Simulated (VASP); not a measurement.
# VASP on Cs3Ba: levels and jobs varied, part 2 of 3

Several runs on Cs3Ba, each with its own level, job or cell. The cell is invented: it takes the structure of a Materials Project entry for K3Ba (space group 221 there), with some of its atoms replaced by other elements, volume scaled by an estimate. It may not be a known or stable phase.

VASP 6.6.1, plane waves and PAW; the level of theory is named at each step.

Still holding for the runs below: The k-mesh is coarse for a metal.

So far, pressure (GPa): step 2 (relaxation of the start cell) 0.0128.

### 4. Relaxing cell and atoms (RPBE, cell strained)

This step: RPBE, spin-polarised from a ferromagnetic start; plane waves and PAW (Ba_sv, Cs_sv); invented cell (VASP 6.6.1).

The start need not lie at this functional's minimum. ISIF = 3 frees volume, shape and positions, and EDIFFG sets the threshold on forces and stress at which the search stops. RPBE by itself binds more weakly than PBE and expands cells.

The input, INCAR:

```
SYSTEM = Cs3Ba
PREC = Accurate
ENCUT = 400
EDIFF = 1E-06
NELM = 100
ISMEAR = -1
SIGMA = 0.02
LREAL = .FALSE.
ALGO = Normal
GGA = RP
ISPIN = 2
MAGMOM = 0.5 0 0 0
LORBIT = 11
LWAVE = .FALSE.
LCHARG = .FALSE.
KPAR = 2
IBRION = 2
NSW = 60
ISIF = 3
EDIFFG = -0.01
```

The input, POSCAR:

```
Cs3Ba
1.0
    7.4098770000     -0.0584610000     -0.0270660000
   -0.0584610000      7.2676910000     -0.0213470000
   -0.0270660000     -0.0213470000      7.4862140000
Ba Cs
1 3
Direct
    0.0000000000      0.0000000000      0.0000000000
    0.0000000000      0.5000000000      0.5000000000
    0.5000000000      0.0000000000      0.5000000000
    0.5000000000      0.5000000000      0.0000000000
```

The input, KPOINTS:

```
Automatic mesh
0
Gamma
3 3 3
0 0 0
```

The projector-augmented-wave data sets are Ba_sv and Cs_sv (PBE family, release 64).

Launch:

```console
$ mpirun -np 2 vasp_std
```

What it wrote:

```text
[banner, memory and clock lines left out]
running    2 mpi-ranks, on    1 nodes
 distrk:  each k-point on    1 cores,    2 groups
 distr:  one band on    1 cores,    1 groups

 POSCAR found type information on POSCAR BaCs
 POSCAR found :  2 types and       4 ions
|                                                                             |
|               ----> ADVICE to this user running VASP <----                  |
|                                                                             |
|     You enforced a specific xc type in the INCAR file but a different       |
|     [... a line on the potential file left out ...]
|     I HOPE YOU KNOW WHAT YOU ARE DOING!                                     |
|                                                                             |

 LDA part: xc-table for (Slater+PW92), standard interpolation
 POSCAR, INCAR and KPOINTS ok, starting setup
 FFT: planning ... GRIDC
 FFT: planning ... GRID_SOFT
 FFT: planning ... GRID
 WAVECAR not read
 entering main loop
       N       E                     dE             d eps       ncg     rms          rms(c)
DAV:   1     0.291879670733E+03    0.29188E+03   -0.11156E+04  1232   0.101E+03
DAV:   2     0.352211604402E+02   -0.25666E+03   -0.25432E+03  1848   0.210E+02
DAV:   3    -0.187082408033E+01   -0.37092E+02   -0.36972E+02  1526   0.869E+01
DAV:   4    -0.313760839116E+01   -0.12668E+01   -0.12598E+01  1762   0.171E+01
DAV:   5    -0.316279432862E+01   -0.25186E-01   -0.25121E-01  1732   0.202E+00    0.156E+00
DAV:   6    -0.317792889635E+01   -0.15135E-01   -0.10748E-01  1544   0.968E-01    0.668E-01
DAV:   7    -0.319451709544E+01   -0.16588E-01   -0.94025E-02  1544   0.785E-01    0.390E-01
DAV:   8    -0.321360642095E+01   -0.19089E-01   -0.56566E-02  1550   0.677E-01    0.244E-01
DAV:   9    -0.322804176647E+01   -0.14435E-01   -0.25757E-02  1508   0.393E-01    0.165E-01
DAV:  10    -0.323644936322E+01   -0.84076E-02   -0.41678E-02  1508   0.460E-01    0.775E-02
DAV:  11    -0.323843690435E+01   -0.19875E-02   -0.14099E-02  1626   0.203E-01    0.524E-02
DAV:  12    -0.323944688254E+01   -0.10100E-02   -0.63317E-03  1538   0.146E-01    0.367E-02
DAV:  13    -0.324001306397E+01   -0.56618E-03   -0.11765E-02  1526   0.183E-01    0.189E-02
DAV:  14    -0.324006949396E+01   -0.56430E-04   -0.16797E-03  1568   0.789E-02    0.112E-02
DAV:  15    -0.324013312843E+01   -0.63634E-04   -0.26388E-04  1550   0.360E-02    0.697E-03
DAV:  16    -0.324016907364E+01   -0.35945E-04   -0.23018E-04  1562   0.288E-02    0.483E-03
DAV:  17    -0.324018048000E+01   -0.11406E-04   -0.67220E-05  1248   0.146E-02    0.390E-03
DAV:  18    -0.324019298457E+01   -0.12505E-04   -0.10557E-04  1516   0.180E-02    0.284E-03
DAV:  19    -0.324019674186E+01   -0.37573E-05   -0.18790E-05  1120   0.696E-03    0.265E-03
DAV:  20    -0.324020310018E+01   -0.63583E-05   -0.68179E-05  1338   0.132E-02    0.228E-03
DAV:  21    -0.324021186023E+01   -0.87601E-05   -0.19816E-04  1568   0.211E-02    0.209E-03
DAV:  22    -0.324021442754E+01   -0.25673E-05   -0.13936E-05  1042   0.624E-03    0.195E-03
DAV:  23    -0.324021705981E+01   -0.26323E-05   -0.17342E-05  1120   0.666E-03    0.185E-03
DAV:  24    -0.324021879544E+01   -0.17356E-05   -0.75118E-06  1078   0.444E-03    0.182E-03
DAV:  25    -0.324022228989E+01   -0.34944E-05   -0.31264E-05  1120   0.827E-03    0.181E-03
DAV:  26    -0.324021903483E+01    0.32551E-05   -0.25181E-05  1030   0.799E-03    0.198E-03
DAV:  27    -0.324021985090E+01   -0.81607E-06   -0.19552E-06  1030   0.244E-03
   1 F= -.32402199E+01 E0= -.32371592E+01  d E =-.324022E+01  mag=     1.2134
 curvature:   0.00 expect dE= 0.000E+00 dE for cont linesearch  0.000E+00
 trial: gam= 0.00000 g(F)=  0.369E-57 g(S)=  0.176E-01 ort = 0.000E+00 (trialstep = 0.100E+01)
 search vector abs. value=  0.176E-01
 bond charge predicted
       N       E                     dE             d eps       ncg     rms          rms(c)
DAV:   1    -0.338139460169E+01   -0.14118E+00   -0.31992E+00  1232   0.955E+00    0.149E+00
DAV:   2    -0.329202746177E+01    0.89367E-01   -0.19435E-01  1364   0.227E+00    0.757E-01
DAV:   3    -0.325441108177E+01    0.37616E-01   -0.15478E-01  1492   0.190E+00    0.172E-01
DAV:   4    -0.325536717200E+01   -0.95609E-03   -0.79166E-03  1400   0.279E-01    0.117E-01
DAV:   5    -0.325550542279E+01   -0.13825E-03   -0.36737E-04  1686   0.607E-02    0.856E-02
DAV:   6    -0.325559896098E+01   -0.93538E-04   -0.12085E-03  1532   0.105E-01    0.173E-02
DAV:   7    -0.325560439885E+01   -0.54379E-05   -0.44338E-05  1314   0.250E-02    0.112E-02
DAV:   8    -0.325560840862E+01   -0.40098E-05   -0.39243E-05  1460   0.175E-02    0.661E-03
DAV:   9    -0.325561188940E+01   -0.34808E-05   -0.28236E-05  1338   0.139E-02    0.266E-03
DAV:  10    -0.325561339812E+01   -0.15087E-05   -0.57156E-06  1090   0.529E-03    0.163E-03
DAV:  11    -0.325561513379E+01   -0.17357E-05   -0.99569E-06  1084   0.573E-03    0.104E-03
DAV:  12    -0.325561601305E+01   -0.87926E-06   -0.77399E-06  1108   0.461E-03
   2 F= -.32556160E+01 E0= -.32533064E+01  d E =-.153962E-01  mag=     1.1631
[...]
3 F= -.32748782E+01 E0= -.32732283E+01  d E =-.346584E-01  mag=     1.1195
[...]
4 F= -.32748676E+01 E0= -.32732135E+01  d E =-.346478E-01  mag=     1.1201
[...]
5 F= -.32750102E+01 E0= -.32733547E+01  d E =-.142591E-03  mag=     1.1204
 trial-energy change:   -0.000143  1 .order   -0.000139   -0.000159   -0.000119
 step:   6.3290(harm=  6.3290)  dis= 0.00000  next Energy=    -3.275185 (dE=-0.317E-03)
 bond charge predicted
       N       E                     dE             d eps       ncg     rms          rms(c)
DAV:   1    -0.327880528644E+01   -0.37959E-02   -0.29481E-01  1232   0.284E+00    0.273E-01
DAV:   2    -0.327641787298E+01    0.23874E-02   -0.30674E-03  1424   0.284E-01    0.156E-01
DAV:   3    -0.327523966829E+01    0.11782E-02   -0.39611E-03  1538   0.334E-01    0.284E-02
DAV:   4    -0.327525767953E+01   -0.18011E-04   -0.15831E-04  1550   0.565E-02    0.240E-02
DAV:   5    -0.327526491141E+01   -0.72319E-05   -0.50566E-05  1568   0.234E-02    0.115E-02
DAV:   6    -0.327527063748E+01   -0.57261E-05   -0.54958E-05  1544   0.223E-02    0.534E-03
DAV:   7    -0.327527091929E+01   -0.28182E-06   -0.21408E-06  1054   0.380E-03
   6 F= -.32752709E+01 E0= -.32736106E+01  d E =-.403281E-03  mag=     1.1207
 curvature:  -3.13 expect dE=-0.769E-04 dE for cont linesearch -0.358E-04
 trial: gam=-0.10431 g(F)=  0.371E-57 g(S)=  0.246E-04 ort = 0.336E-04 (trialstep = 0.253E+01)
 search vector abs. value=  0.186E-04
 reached required accuracy - stopping structural energy minimisation
```

The job ended after 5.2 min (2 MPI ranks of Intel Xeon 6975P-C (Granite Rapids), shared host; peak memory 0.99 GiB; 10 min of CPU time).

From OUTCAR (step 4):

```text
  LATTYP: Found a triclinic cell.
 ALAT       =     7.4101570437
 B/A-ratio  =     1.4163386886
 C/A-ratio  =     1.7369804879
 COS(alpha) =     0.0002716445
 COS(beta)  =     0.5889161416
 COS(gamma) =     0.7008777460

 Subroutine GETGRP returns: Found  2 space group operations
 (whereof  2 operations were pure point group operations)

The static configuration has the point symmetry S_2 .

 Found     14 irreducible k-points:

   k-points           NKPTS =     14   k-points in BZ     NKDIM =     14   number of bands    NBANDS=     22

   dimension x,y,z NGX =    48 NGY =   48 NGZ =   50
   dimension x,y,z NGXF=    96 NGYF=   96 NGZF=  100

   ENCUT  =  400.0 eV  29.40 Ry    5.42 a.u.  12.08 11.85 12.21*2*pi/ulx,y,z

   NELECT =      37.0000    total number of electrons

 E-fermi :   0.4271

 spin component 1
 k-point     1 :       0.0000    0.0000    0.0000
  band No.  band energies     occupation
    ...
     15      -9.9506      1.00000
     16      -9.9502      1.00000
     17      -1.5020      1.00000
     18       0.3049      0.99778
     19       0.3052      0.99775
     20       0.9164      0.00000
     21       0.9742      0.00000
     22       0.9911      0.00000

 k-point     2 :       0.3333   -0.0000    0.0000
  band No.  band energies     occupation
    ...
     14      -9.9741      1.00000
     15      -9.9584      1.00000
     16      -9.9583      1.00000
     17      -1.1514      1.00000
     18      -0.1086      1.00000
     19       0.5279      0.00642
     20       1.0321      0.00000
     21       1.0419      0.00000
     22       1.0813      0.00000

 k-point     3 :      -0.0000    0.3333    0.0000
  band No.  band energies     occupation
    ...
     14      -9.9764      1.00000
     15      -9.9567      1.00000
     16      -9.9565      1.00000
     17      -1.1386      1.00000
     18      -0.0835      1.00000
     19       0.5408      0.00338
     20       1.0328      0.00000
     21       1.0509      0.00000
     22       1.0621      0.00000

 k-point     4 :       0.3333    0.3333   -0.0000
  band No.  band energies     occupation
    ...
     15      -9.9650      1.00000
     16      -9.9526      1.00000
     17      -0.8206      1.00000
     18       0.1686      1.00000
     19       0.1839      0.99999
     20       0.7838      0.00000
     21       0.9424      0.00000
     22       1.0809      0.00000

  Total        0.0017618      0.0377376     -0.0234820      0.0041680      0.0007929      0.0032847
  in kB        0.0063612      0.1362548     -0.0847837      0.0150488      0.0028628      0.0118596
  external PRESSURE =       0.0192774 kB  Pullay stress =       0.0000000 kB

  energy-cutoff  :      400.00
  volume of cell :      443.75
      direct lattice vectors                 reciprocal lattice vectors
     7.648997570 -0.002173111 -0.002244289     0.130736111  0.000052994  0.000034405
    -0.003054402  7.535797798 -0.000868070     0.000037702  0.132699967  0.000005997
    -0.002025777 -0.000347350  7.698389585     0.000038117  0.000014979  0.129897308

 POSITION                                       TOTAL-FORCE (eV/Angst)
 -----------------------------------------------------------------------------------
      0.00000      0.00000      0.00000        -0.000000     -0.000000      0.000000
     -0.00254      3.76773      3.84876        -0.000000     -0.000000      0.000000
      3.82349     -0.00126      3.84807         0.000000     -0.000000     -0.000000
      3.82297      3.76681     -0.00156         0.000000      0.000000      0.000000
 -----------------------------------------------------------------------------------
    total drift:                                0.000000     -0.000000     -0.000000

  FREE ENERGIE OF THE ION-ELECTRON SYSTEM (eV)
  ---------------------------------------------------
  free  energy   TOTEN  =        -3.2752709193 eV

  energy  without entropy=       -3.2719503018  energy(sigma->0) =       -3.27361061

 total charge
# of ion       s       p       d       tot
------------------------------------------
    1        2.087   5.590   0.115   7.792
    2        1.863   4.706   0.013   6.582
    3        1.863   4.706   0.013   6.582
    4        1.863   4.706   0.013   6.582
--------------------------------------------------
tot          7.677  19.707   0.154  27.537

 magnetization (x)
# of ion       s       p       d       tot
------------------------------------------
    1       -0.008   0.016   0.070   0.078
    2        0.006   0.003   0.004   0.013
    3        0.006   0.003   0.004   0.012
    4        0.006   0.003   0.004   0.013
--------------------------------------------------
tot          0.010   0.024   0.082   0.116

[... 2 parts as in an earlier step ...]

[... 10 further parts left out ...]
```

CONTCAR:

```
Cs3Ba
   1.00000000000000
     7.6489975696526811   -0.0021731105147363   -0.0022442886436964
    -0.0030544023372245    7.5357977978514894   -0.0008680703966765
    -0.0020257774856547   -0.0003473499996930    7.6983895853978499
  Ba              Cs
     1     3
Direct
     0.0000000000000000    0.0000000000000000    0.0000000000000000
     0.0000000000000000    0.5000000000000000    0.5000000000000000
     0.5000000000000000    0.0000000000000000    0.5000000000000000
     0.5000000000000000    0.5000000000000000    0.0000000000000000
```

The PAW data sets were made with PBE, which is usual practice but a small mismatch for other functionals. After so large a change of volume the plane waves of the start cell no longer fit, so the final stress carries a basis-set error. The run keeps the 2 symmetry operations of its start, so it cannot find a distortion of lower symmetry.

Step by step:

```
step  energy less that of the first step (eV)  largest force (eV/Å)  pressure (GPa)  volume (Å³)
   1                                   0.0000                0.0000            0.28       403.12
   2                                  -0.0154                0.0000            0.20       413.29
   3                                  -0.0347                0.0000            0.00       444.83
   4                                  -0.0346                0.0000            0.00       443.97
   5                                  -0.0348                0.0000            0.00       443.92
   6                                  -0.0351                0.0000            0.00       443.75
```

| cell as run | before | after | change |
| --- | --- | --- | --- |
| a (Å) | 7.410 | 7.649 | +3.2 % |
| b (Å) | 7.268 | 7.536 | +3.7 % |
| c (Å) | 7.486 | 7.698 | +2.8 % |
| α (°) | 90.33 | 90.01 | -0.4 % |
| β (°) | 90.42 | 90.03 | -0.4 % |
| γ (°) | 90.91 | 90.04 | -1.0 % |
| volume (Å³/atom) | 100.78 | 110.94 | +10.1 % |

Final coordinates:

```
Ba Cs
1.0
     7.64900   -0.00217   -0.00224
    -0.00305    7.53580   -0.00087
    -0.00203   -0.00035    7.69839
Ba Cs
1 3
Direct
  0.00000 0.00000 0.00000
  0.00000 0.50000 0.50000
  0.50000 0.00000 0.50000
  0.50000 0.50000 0.00000
```

Numbers from this step:

```yaml
irreducible_k_points: 14
symmetry_operations: 2
free_energy_toten: -3.275 eV
energy_at_zero_smearing: -3.274 eV
fermi_energy: 0.4271 eV
pressure: 0.001928 GPa
moment_of_the_cell_from_the_last_line_of_the_log: 1.121 μB
scf_cycles_over_all_ionic_steps: 73
```

Spin moment in the PAW sphere by atom:

| atom | spin moment in the PAW sphere (μB) |
| --- | --- |
| Ba1 | 0.0780 |
| Cs2 | 0.0130 |
| Cs3 | 0.0120 |
| Cs4 | 0.0130 |

It ends with forces that vanish by symmetry and a pressure of 0.00 GPa.

[end of part 2 of 3]

[Lines on the potential files, build, host, timing and source positions are cut from VASP's logs without a mark.]

[Logs are printed without paths, hosts, clocks, repeated set-up lines and the standing remarks that a program may print on its own settings, such as how far it seeks lower states.]

[Hosts, paths, dates, database ids (printed as entryN), source tags and the programs' standing remarks are cut or masked in the printed files.]

[A measured line is paired with the nearest computed mode of its activity, which favours agreement.]

[In band tables of VASP the shares of atoms and orbitals are scaled to a sum of 1 inside the atoms' spheres.]
